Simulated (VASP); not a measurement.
# Al2Pd (Fm-3m) in VASP: further runs, part 2 of 2

VASP 6.6.1.

## Step 6: Single point, LDA (volume scaled by 1.02)

Input file INCAR:

```
PREC = Accurate ; ENCUT = 500
EDIFF = 1E-6 ; ISMEAR = -1
SIGMA = 0.05 ; LREAL = F
LASPH = T ; NELM = 120
ALGO = Normal ; ISIF = 2
LWAVE = F ; LCHARG = F
NBANDS = 15 ; GGA_COMPAT = F
```

Input file KPOINTS:

```
Automatic mesh
0
Gamma
  8 8 8
```

Input file POSCAR:

```
Al2Pd
1.0
    0.0000000000      2.9690694851      2.9690694851
    2.9690694851      0.0000000000      2.9690694851
    2.9690694851      2.9690694851      0.0000000000
Pd Al
1 2
Direct
    0.0000000000      0.0000000000      0.0000000000
    0.7500000000      0.7500000000      0.7500000000
    0.2500000000      0.2500000000      0.2500000000
```

Potentials or basis: VASP PAW LDA potentials, release 64 (Pd, Al).

Started as:

```bash
cat potpaw_LDA.64/Pd/POTCAR potpaw_LDA.64/Al/POTCAR > POTCAR
mpirun -np 1 vasp_std > vasp.out
```

OUTCAR:

```text
PREC = Accurate
   ENCUT = 500
   EDIFF = 1E-6
   ISMEAR = -1
   LREAL = F
   LASPH = T
   NELM = 120
   ISIF = 2

 ion  position               nearest neighbor table
   1  0.000  0.000  0.000-   2 2.57   2 2.57   3 2.57   3 2.57   3 2.57   3 2.57   2 2.57   2 2.57

   2  0.750  0.750  0.750-   1 2.57   1 2.57   1 2.57   1 2.57   3 2.97   3 2.97   3 2.97   3 2.97
                             3 2.97   3 2.97
   3  0.250  0.250  0.250-   1 2.57   1 2.57   1 2.57   1 2.57   2 2.97   2 2.97   2 2.97   2 2.97
                             2 2.97   2 2.97

  LATTYP: Found a face centered cubic cell.
 ALAT       =     5.9381389702

  Lattice vectors:

 A1 = (   0.0000000000,   2.9690694851,   2.9690694851)
 A2 = (   2.9690694851,   0.0000000000,   2.9690694851)
 A3 = (   2.9690694851,   2.9690694851,   0.0000000000)

Analysis of symmetry for initial positions (statically):
=====================================================================
 Subroutine PRICEL returns:
 Original cell was already a primitive cell.

 Routine SETGRP: Setting up the symmetry group for a
 face centered cubic supercell.

 Subroutine GETGRP returns: Found 48 space group operations
[... 9 lines left out ...]

 Routine SETGRP: Setting up the symmetry group for a
 face centered cubic supercell.

 Subroutine GETGRP returns: Found 48 space group operations
[... 11 lines left out ...]
                                     Primitive cell

  volume of cell :      52.3469

  direct lattice vectors                    reciprocal lattice vectors
     0.000000000  2.969069485  2.969069485    -0.168402930  0.168402930  0.168402930
     2.969069485  0.000000000  2.969069485     0.168402930 -0.168402930  0.168402930
     2.969069485  2.969069485  0.000000000     0.168402930  0.168402930 -0.168402930

  length of vectors
     4.198898333  4.198898333  4.198898333     0.291682431  0.291682431  0.291682431

  position of ions in fractional coordinates (direct lattice)
     0.000000000  0.000000000  0.000000000
     0.750000000  0.750000000  0.750000000
     0.250000000  0.250000000  0.250000000

  ion indices of the primitive-cell ions
   primitive index   ion index
                 1           1
                 2           2
                 3           3

----------------------------------------------------------------------------------------

 KPOINTS: Automatic mesh

Automatic generation of k-mesh.
 Grid dimensions read from file:
 generate k-points for:    8    8    8

 Generating k-lattice:

  Cartesian coordinates                     Fractional coordinates (reciprocal lattice)
    -0.021050366  0.021050366  0.021050366     0.125000000  0.000000000  0.000000000
     0.021050366 -0.021050366  0.021050366     0.000000000  0.125000000  0.000000000
     0.021050366  0.021050366 -0.021050366     0.000000000  0.000000000  0.125000000

  Length of vectors
     0.036460304  0.036460304  0.036460304

  Shift w.r.t. Gamma in fractional coordinates (k-lattice)
     0.000000000  0.000000000  0.000000000

 Subroutine IBZKPT returns following result:
 ===========================================

 Found     29 irreducible k-points:

 Following reciprocal coordinates:
            Coordinates               Weight
  0.000000  0.000000  0.000000      1.000000
  0.125000  0.000000  0.000000      8.000000
  0.250000  0.000000  0.000000      8.000000
  0.375000  0.000000  0.000000      8.000000
  0.500000  0.000000  0.000000      4.000000
  0.125000  0.125000  0.000000      6.000000
[... 16 lines left out ...]
  0.500000  0.250000  0.125000     48.000000
 -0.375000  0.250000  0.125000     24.000000
 [... further k-points ...]
   k-points           NKPTS =     29   k-points in BZ     NKDIM =     29   number of bands    NBANDS=     15
   number of dos      NEDOS =    301   number of ions     NIONS =      3
   total plane-waves  NPLWV =  32768
   dimension x,y,z NGX =    32 NGY =   32 NGZ =   32
   dimension x,y,z NGXF=    64 NGYF=   64 NGZF=   64
   ions per type =               1   2
   NGX,Y,Z   is equivalent  to a cutoff of  12.67, 12.67, 12.67 a.u.
   NGXF,Y,Z  is equivalent  to a cutoff of  25.34, 25.34, 25.34 a.u.
 SYSTEM =  unknown system
   PREC   = accura    normal or accurate (medium, high low for compatibility)
   ISTART =      0    job   : 0-new  1-cont  2-samecut
   ICHARG =      2    charge: 1-file 2-atom 10-const
   ISPIN  =      1    spin polarized calculation?
   LNONCOLLINEAR =      F non collinear calculations
   LSORBIT =      F    spin-orbit coupling
   LASPH  =      T    aspherical Exc in radial PAW
   ENCUT  =  500.0 eV  36.75 Ry    6.06 a.u.   7.66  7.66  7.66*2*pi/ulx,y,z
   NELM   =    120;   NELMIN=  2; NELMDL= -5     # of ELM steps
   EDIFF  = 0.1E-05   stopping-criterion for ELM
   LREAL  =      F    real-space projection
[... 7 lines left out ...]
   TEBEG  =    0.0;   TEEND  =   0.0 temperature during run
   PSTRESS=    0.0 pullay stress
   NELECT =      16.0000    total number of electrons
   NUPDOWN=      -1.0000    fix difference up-down
   EMIN   =  10.00;   EMAX   =-10.00  energy-range for DOS
   EFERMI =   0.00;   METHOD = LEGACY
   ISMEAR =    -1;   SIGMA  =   0.05  broadening in eV -4-tet -1-fermi 0-gaus
   EFERMI_NEDOS =   21; number of points for ismear=-14 and -15
   IALGO  =     38    algorithm
   IMIX   =      4    mixing-type and parameters
     AMIX     =   0.40;   BMIX     =  1.00
     AMIX_MAG =   1.60;   BMIX_MAG =  1.00
  volume/ion in A,a.u.               =      17.45       117.75
  Fermi-wavevector in a.u.,A,eV,Ry     =   1.102769  2.083931 16.546031  1.216099
  Thomas-Fermi vector in A             =   2.239217
   LORBIT       =      0    0 simple, 1 ext, 2 COOP (PROOUT), +10 PAW based schemes
   GGA     = CA    functional components
   LHFCALC =     F    Hartree Fock is set to
   AEXX    =    0.0000 exact exchange contribution
   IVDW    =     0    specifies the selected vdW correction
   LEPSILON=     F    determine dielectric tensor
   LRPA    =     F    only Hartree local field effects (RPA)
 non-spin polarized calculation
  energy-cutoff  :      500.00
  volume of cell :       52.35
 maximum number of plane-waves:      1363
   NGX = 15   NGY = 15   NGZ = 15

 number of electron      16.0000000 magnetization

 Free energy of the ion-electron system (eV)
  ---------------------------------------------------
  ext. energy  EPLUGINS =         0.00000000
  ---------------------------------------------------
  free energy    TOTEN  =       -16.78297078 eV

  energy without entropy =      -16.77112572  energy(sigma->0) =      -16.77704825

 E-fermi :   7.2433     XC(G=0): -10.7374

 val. band max:        7.2431495577   @ k =   0.2500   0.1250   0.0000
 cond. band min:       7.2802343030   @ k =  -0.3750   0.2500   0.1250
 fundamental gap:      0.0370847453
 Fermi energy:         7.2432960624

 k-point     1 :       0.0000    0.0000    0.0000
  band No.  band energies     occupation
      1      -2.2032      2.00000
      2       2.4950      2.00000
      3       2.4950      2.00000
      4       2.4950      2.00000
      5       3.6008      2.00000
      6       3.6008      2.00000
      7      10.1107      0.00000
      8      11.2526      0.00000
      9      11.2526      0.00000
     10      11.2526      0.00000
     11      11.6875      0.00000
     12      11.6875      0.00000
     13      11.6875      0.00000
     14      13.6383      0.00000
     15      13.6383      0.00000
[... 397 lines left out ...]
 k-point    24 :      -0.3750    0.2500    0.1250
  band No.  band energies     occupation
      1       0.6522      2.00000
      2       1.4292      2.00000
      3       2.6373      2.00000
      4       3.0347      2.00000
      5       3.5410      2.00000
      6       3.8650      2.00000
      7       3.9602      2.00000
      8       6.3090      2.00000
      9       7.2802      0.64655
     10      10.7830      0.00000
     11      11.8538      0.00000
     12      14.3176      0.00000
     13      14.5091      0.00000
     14      15.4043      0.00000
     15      15.6177      0.00000

 [... further k-points ...]

------------------------ aborting loop because EDIFF is reached ----------------------------------------

  FORCE on cell =-STRESS in cart. coord.  units (eV):
  Direction    XX          YY          ZZ          XY          YZ          ZX
  --------------------------------------------------------------------------------------
  -------------------------------------------------------------------------------------
  Total       -1.7875689     -1.7875689     -1.7875689     -0.0000000     -0.0000000      0.0000000
  in kB      -54.7119622    -54.7119622    -54.7119622     -0.0000000     -0.0000000      0.0000000
  external PRESSURE =     -54.7119622 kB  Pullay stress =       0.0000000 kB

 VOLUME and BASIS-vectors are now :
 -----------------------------------------------------------------------------
  energy-cutoff  :      500.00
  volume of cell :       52.35
      direct lattice vectors                 reciprocal lattice vectors
     0.000000000  2.969069485  2.969069485    -0.168402930  0.168402930  0.168402930
     2.969069485  0.000000000  2.969069485     0.168402930 -0.168402930  0.168402930
     2.969069485  2.969069485  0.000000000     0.168402930  0.168402930 -0.168402930

 POSITION                                       TOTAL-FORCE (eV/Angst)
 -----------------------------------------------------------------------------------
      0.00000      0.00000      0.00000         0.000000      0.000000     -0.000000
      4.45360      4.45360      4.45360         0.000000     -0.000000      0.000000
      1.48453      1.48453      1.48453        -0.000000     -0.000000     -0.000000
 -----------------------------------------------------------------------------------
    total drift:                                0.000000     -0.000000      0.000000

  FREE ENERGIE OF THE ION-ELECTRON SYSTEM (eV)
  ---------------------------------------------------
  free  energy   TOTEN  =       -16.7829707753 eV

  energy  without entropy=      -16.7711257215  energy(sigma->0) =      -16.77704825
```

OSZICAR:

```text
N       E                     dE             d eps       ncg     rms          rms(c)
DAV:   1     0.489719807508E+02    0.48972E+02   -0.62239E+03   870   0.868E+02
DAV:   2    -0.158016329588E+02   -0.64774E+02   -0.57995E+02  1024   0.171E+02
DAV:   3    -0.172564175269E+02   -0.14548E+01   -0.14501E+01  1137   0.255E+01
DAV:   4    -0.172694298080E+02   -0.13012E-01   -0.13010E-01  1059   0.268E+00
DAV:   5    -0.172697214323E+02   -0.29162E-03   -0.29162E-03  1136   0.395E-01    0.692E+00
DAV:   6    -0.169352935584E+02    0.33443E+00   -0.18042E+00  1073   0.142E+01    0.213E+00
DAV:   7    -0.168232146768E+02    0.11208E+00   -0.26873E-01  1080   0.593E+00    0.167E+00
DAV:   8    -0.167833654115E+02    0.39849E-01   -0.50250E-02  1017   0.177E+00    0.250E-01
DAV:   9    -0.167829898436E+02    0.37557E-03   -0.20760E-03  1130   0.398E-01    0.164E-01
DAV:  10    -0.167829735837E+02    0.16260E-04   -0.18607E-04  1144   0.125E-01    0.261E-02
DAV:  11    -0.167829710718E+02    0.25120E-05   -0.16472E-05  1080   0.421E-02    0.102E-02
DAV:  12    -0.167829707753E+02    0.29647E-06   -0.11260E-06   694   0.101E-02
   1 F= -.16782971E+02 E0= -.16777048E+02  d E =-.118451E-01
```

Wall time 6.8 s (1 thread of Intel Xeon 6975P-C (Granite Rapids), shared host); peak memory 0.16 GiB.

What came out:

| Property | Result |
| --- | --- |
| Free energy | -16.7830 eV |
| Pressure | -5.5 GPa |
| Band gap on the k mesh | zero (band 8 reaches 11.25 eV, above the bottom of band 9 at 5.84 eV) |

Levels at points of the mesh, in eV from the Fermi level:
```
           k point  band 6  band 7  band 8  band 9  band 10  band 11
(0.00, 0.00, 0.00)   -3.64    2.87    4.01    4.01     4.01     4.44
(0.50, 0.00, 0.00)   -3.50   -3.32    1.20    1.20     3.81     4.33
(0.50, 0.50, 0.00)   -3.29   -2.76   -1.40   -1.40     2.02     3.14
```

## Step 7: Summary

| cell | gap on the mesh (eV) | pressure (GPa) |
| --- | --- | --- |
| a = 4.086 Å, angles 60.0°, 3 atoms | none | 4.6 |
| a = 4.115 Å, angles 60.0°, 3 atoms | none | 1.6 |
| a = 4.143 Å, angles 60.0°, 3 atoms | none | -1.0 |
| a = 4.171 Å, angles 60.0°, 3 atoms | none | -3.4 |
| a = 4.199 Å, angles 60.0°, 3 atoms | none | -5.5 |

Alike in all rows: task single point; level LDA; potentials or basis VASP PAW LDA potentials, release 64 (Pd, Al); no spin polarisation; k mesh 8 × 8 × 8; cutoff (eV) 500; smearing fermi-dirac 0.05 eV.

Total energies depend on the potentials used, so only differences within one code and one set of settings carry meaning.
